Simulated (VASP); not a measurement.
# Ag2O: molecular dynamics, part 3 of 3

What do the atoms of Ag2O do when heated? The start is a cell from a database of measured crystal structures.

VASP 6.6.1; PBE with D3(BJ); plane waves and PAW (Ag, O).

So far. Step 2 (Relax the host): The run ended after 2 ionic steps, 0.015 eV below its first step, once forces and stress met EDIFFG = -0.02.

The database entry behind the starting cell is an old determination (1922), so it need not match the best structure at ambient conditions.

## Step 3: Molecular dynamics (continued)

Parts of OUTCAR (step 3):

```text
 Found      8 irreducible k-points:

   k-points           NKPTS =      8   k-points in BZ     NKDIM =      8   number of bands    NBANDS=    138

   dimension x,y,z NGX =    40 NGY =   40 NGZ =   40
   dimension x,y,z NGXF=    80 NGYF=   80 NGZF=   80

   ENCUT  =  340.0 eV  24.99 Ry    5.00 a.u.  12.39 12.39 12.39*2*pi/ulx,y,z

   NELECT =     224.0000    total number of electrons

 Edisp (eV)   -7.54625

 E-fermi :   4.1864

 k-point     1 :       0.0000    0.0000    0.0000
  band No.  band energies     occupation
    ...
    109       3.7612      1.99169
    110       3.8375      1.97794
    111       3.9576      1.90031
    112       3.9877      1.85657
    113       4.1147      1.43167
    114       5.7782      0.00000
    115       5.9577      0.00000
    116       6.0708      0.00000
    117       6.2291      0.00000
    118       6.4193      0.00000
    ...

 k-point     2 :       0.5000    0.0000    0.0000
  band No.  band energies     occupation
    ...
    108       3.6505      1.99800
    109       3.6599      1.99774
    110       3.7191      1.99516
    111       3.7912      1.98779
    112       4.0324      1.75830
    113       5.0316      0.00004
    114       5.1235      0.00001
    115       5.9420      0.00000
    116       6.1402      0.00000
    117       6.3926      0.00000
    ...

 Edisp (eV)   -7.54625

  Total     -24.87198   -22.61381   -22.28650     0.95772     2.10876    -1.45241
  in kB     -92.57439   -84.16939   -82.95113     3.56466     7.84887    -5.40590
  external pressure =      -86.56 kB  Pullay stress =        0.00 kB

  energy-cutoff  :      340.00
  volume of cell :      430.46
      direct lattice vectors                 reciprocal lattice vectors
    -4.756527832  4.756527832  4.756527832     0.000000000  0.105118695  0.105118695
     4.756527832 -4.756527832  4.756527832     0.105118695  0.000000000  0.105118695
     4.756527832  4.756527832 -4.756527832     0.105118695  0.105118695  0.000000000

 POSITION                                       TOTAL-FORCE (eV/Angst)
 -----------------------------------------------------------------------------------
      3.64399      1.26330      3.46072        -1.219595      0.960641     -0.914254
     -0.76227      5.71771      3.53116        -0.569870      0.244705      0.210935
      3.82683     -3.42658      3.96635         0.402292     -0.518307     -0.302909
     -1.50457      1.77306      3.96666         0.876566     -1.995180     -0.735032
      3.38607      3.53406      0.66330        -0.392707     -0.448639      0.799203
      3.39370      2.95109      5.98858        -0.520883     -0.456512      0.751210
     -1.29382      3.35225      5.92912         1.376841      2.234623     -0.205576
      3.38587     -0.57603      5.72946        -0.681832     -0.909181      1.136434
      1.24660      3.69108      3.84927         0.071348      0.039693      0.112096
      5.66570     -1.05393      2.88583         0.883907     -0.870902     -0.304956
      1.58289     -1.09104      3.23553        -1.116753      0.609298      0.969455
      0.80583      8.01051     -0.73256         0.351147      0.626480     -0.152753
      1.10216      1.14061      1.49711        -0.339869     -0.240237     -0.057847
      0.92614      0.74755      5.90761        -0.048669      0.377301     -0.027859
      1.26191      5.53751      1.32914        -0.130068      0.104707     -0.389078
      6.63431      1.74299      1.00333        -1.202636     -0.701657      0.105271
      2.20033      2.54078      2.44654         1.461052      0.158434     -0.573328
     -2.54162      6.55515      2.61599        -0.442541     -0.012520     -0.613642
      2.54105      6.79502      2.39243         0.204467     -1.132702      0.708660
     -2.25392      3.01201      2.51051        -0.616294      1.013256      0.195043
      4.47611      4.60563     -4.05155         0.429773      0.457510     -1.054921
      4.60392      4.67362     -0.57908         0.222353      0.475875      0.411385
      4.82316     -0.00197      4.48102         1.370237      0.249724     -0.191500
      5.13906      0.23461      0.44684        -0.349908     -0.307597      0.122851
 -----------------------------------------------------------------------------------
    total drift:                                0.018356     -0.041186     -0.001113

  FREE ENERGIE OF THE ION-ELECTRON SYSTEM (eV)
  ---------------------------------------------------
  free  energy   TOTEN  =       -90.4265931423 eV

  energy  without entropy=      -90.3576503286  energy(sigma->0) =      -90.39212174

[... 7 further parts left out ...]
```

CONTCAR:

```
Ag2O
   1.00000000000000
    -4.7565278317999997    4.7565278317999997    4.7565278317999997
     4.7565278317999997   -4.7565278317999997    4.7565278317999997
     4.7565278317999997    4.7565278317999997   -4.7565278317999997
  Ag              O
    16     8
Direct
     0.4965829965395965    0.7468376762279806    0.5158475465243161
     0.9722294645121446    0.2910619027286790    0.5209096470563050
     0.0567407604419779    0.8192089319245663    0.0420739479620152
     0.6033515637080513    0.2588115344956662    0.0282230964963243
     0.4412203647468156    0.4256644750917820    0.7274346537739974
     0.9397256645557639    0.9862526217649131    0.6669554292537092
     0.9756460514943945    0.4872570128275241    0.2163794902215210
     0.5417216646487384    0.9581917264849754    0.2953673320898938
     0.7926318485452595    0.5356716539836653    0.5190421120876174
     0.1925669290419179    0.8989256796005999    0.4847833916985346
     0.2254260659572446    0.5065059601406768    0.0517019597030385
     0.7650480563618456    0.0077017232276547    0.9267622702975850
     0.2772738542240988    0.2732321795420497    0.2357578124857143
     0.6995818064391771    0.7183547339181043    0.1759362427695956
     0.7218134872908791    0.2723678796217360    0.7147461333533557
     0.2886891076472183    0.8028584619259662    0.8806100302433711
     0.5242611301938177    0.4884728834731801    0.4983790624646010
     0.9640590035097393    0.0078183806337856    0.4218978269755830
     0.9657721237413394    0.5186007547155572    0.9813954698897666
     0.5805208167192183    0.0269730114690291    0.0796898120332064
     0.0582437645461549    0.0446286477266060    0.9546606746982241
     0.4304123949943666    0.4230855372583453    0.9752425528432620
     0.4708323614100375    0.9780438047417795    0.5067972770946175
     0.0716325832490098    0.5871824030790129    0.5648733074288292
```

Rows from the run:

```csv
time (fs),T (K),potential (meV/atom)
1.0,303,0.0
13.0,311,14.0
25.0,395,15.9
37.0,415,11.8
49.0,416,27.5
61.0,503,34.7
73.0,530,32.1
85.0,527,45.9
96.0,620,58.7
108.0,644,69.3
120.0,642,79.8
132.0,724,107.0
144.0,778,107.5
156.0,820,113.5
168.0,831,129.5
180.0,887,136.5
```

Mean square displacement at the end: Ag 0.32 Å², O 0.31 Å².

Positions (Å) and forces (eV/Å) at 180.0 fs:

```xyz
24
Lattice="-4.757 4.757 4.757 4.757 -4.757 4.757 4.757 4.757 -4.757" Properties=species:S:1:pos:R:3:forces:R:3 pbc="T T T"
Ag    3.644    1.263    3.461   -1.220    0.961   -0.914
Ag   -0.762    5.718    3.531   -0.570    0.245    0.211
Ag    3.827   -3.427    3.966    0.402   -0.518   -0.303
Ag   -1.505    1.773    3.967    0.877   -1.995   -0.735
Ag    3.386    3.534    0.663   -0.393   -0.449    0.799
Ag    3.394    2.951    5.989   -0.521   -0.457    0.751
Ag   -1.294    3.352    5.929    1.377    2.235   -0.206
Ag    3.386   -0.576    5.729   -0.682   -0.909    1.136
Ag    1.247    3.691    3.849    0.071    0.040    0.112
Ag    5.666   -1.054    2.886    0.884   -0.871   -0.305
Ag    1.583   -1.091    3.236   -1.117    0.609    0.969
Ag    0.806    8.011   -0.733    0.351    0.626   -0.153
Ag    1.102    1.141    1.497   -0.340   -0.240   -0.058
Ag    0.926    0.748    5.908   -0.049    0.377   -0.028
Ag    1.262    5.538    1.329   -0.130    0.105   -0.389
Ag    6.634    1.743    1.003   -1.203   -0.702    0.105
O     2.200    2.541    2.447    1.461    0.158   -0.573
O    -2.542    6.555    2.616   -0.443   -0.013   -0.614
O     2.541    6.795    2.392    0.204   -1.133    0.709
O    -2.254    3.012    2.511   -0.616    1.013    0.195
O     4.476    4.606   -4.052    0.430    0.458   -1.055
O     4.604    4.674   -0.579    0.222    0.476    0.411
O     4.823   -0.002    4.481    1.370    0.250   -0.191
O     5.139    0.235    0.447   -0.350   -0.308    0.123
```

This step gave:

| Quantity | Value |
| --- | --- |
| electronic cycles | 736 |
| electrons | 224 |
| mean temperature over the second half | 729.8 K |
| mean potential energy over the second half | -3.806 eV/atom |

Second half of the stage. Table of pair distribution g(r) by r; read off at these points:

```csv
r (Å),Ag-Ag,Ag-O,O-O
0.04,0,0,0
0.30,0,0,0
0.64,0,0,0
0.90,0,0,0
1.16,0,0,0
1.41,0,0,0
1.76,0,0,0
2.01,0,6.41,0
2.27,0,1.15,0
2.61,0.624,0,0
2.87,0.707,0.215,0
3.13,2.27,0.085,0
3.39,2.99,0.617,0
3.47,3.27,0.535,0.035
3.73,1.32,1.72,0.21
3.99,0.452,2.11,2.17
4.24,0.283,1.24,4.97
4.59,0.599,0.366,1.09
4.76,0.874,0.635,1.6
4.84,0.714,0.674,1.1
5.10,0.632,1.22,0.528
5.36,0.74,1.41,0.406
5.70,1.69,0.525,0.103
5.96,2.00,0.792,0.152
```

From every step, with the plain mean of all displacements taken off; figures from the saved frames alone differ a little. The mean square displacement by time:

```csv
time (fs),Ag (Å²),O (Å²)
10,7.5e-4,0.00385
20,0.0033,0.0085
30,0.008,0.0072
40,0.0146,0.0087
50,0.0235,0.0164
60,0.0355,0.0234
70,0.0499,0.0259
80,0.0663,0.0318
90,0.0855,0.0423
100,0.108,0.0525
110,0.133,0.0635
120,0.158,0.0858
130,0.184,0.121
140,0.213,0.151
150,0.241,0.175
160,0.268,0.209
170,0.295,0.257
```

## Step 4: Outcome

```json
{
 "stage 1 (rescale, 300 to 900 K)": "mean temperature over the second half 730 K"
}
```

What this shows: Over the second half of the last stage the temperature averages 730 K, against a target of 900 K at its end. The stage lasts 179 fs, and over its second half the mean square displacements average 0.20 Å² for Ag and 0.14 Å² for O. The run is short and the cell small, so averages carry sampling noise and a crystal can overheat past its melting point. Pair distances beyond half the cell's width count periodic images.

What the underlying runs cost (VASP, PBE+D3(BJ), Ag2O), all on 4 MPI ranks of Intel Xeon Platinum 8259CL at 2.50GHz (Skylake/Cascade Lake), shared host:

| run | atoms | k-mesh | cutoff | wall time |
| --- | --- | --- | --- | --- |
| cell relaxation | 6 | 4×4×4 | 520 eV | 18 s |
| dynamics of 180 steps | 24 | 2×2×2 | 340 eV | 40 min |

[Lines on the potential files, build, host, timing and source positions are cut from VASP's logs without a mark.]

[Logs are printed without paths, hosts, clocks, repeated set-up lines and the standing remarks that a program may print on its own settings, such as how far it seeks lower states.]

[Hosts, paths, dates, database ids (printed as entryN), source tags and the programs' standing remarks are cut or masked in the printed files.]

[Runs that stopped without an error message from VASP are left out.]
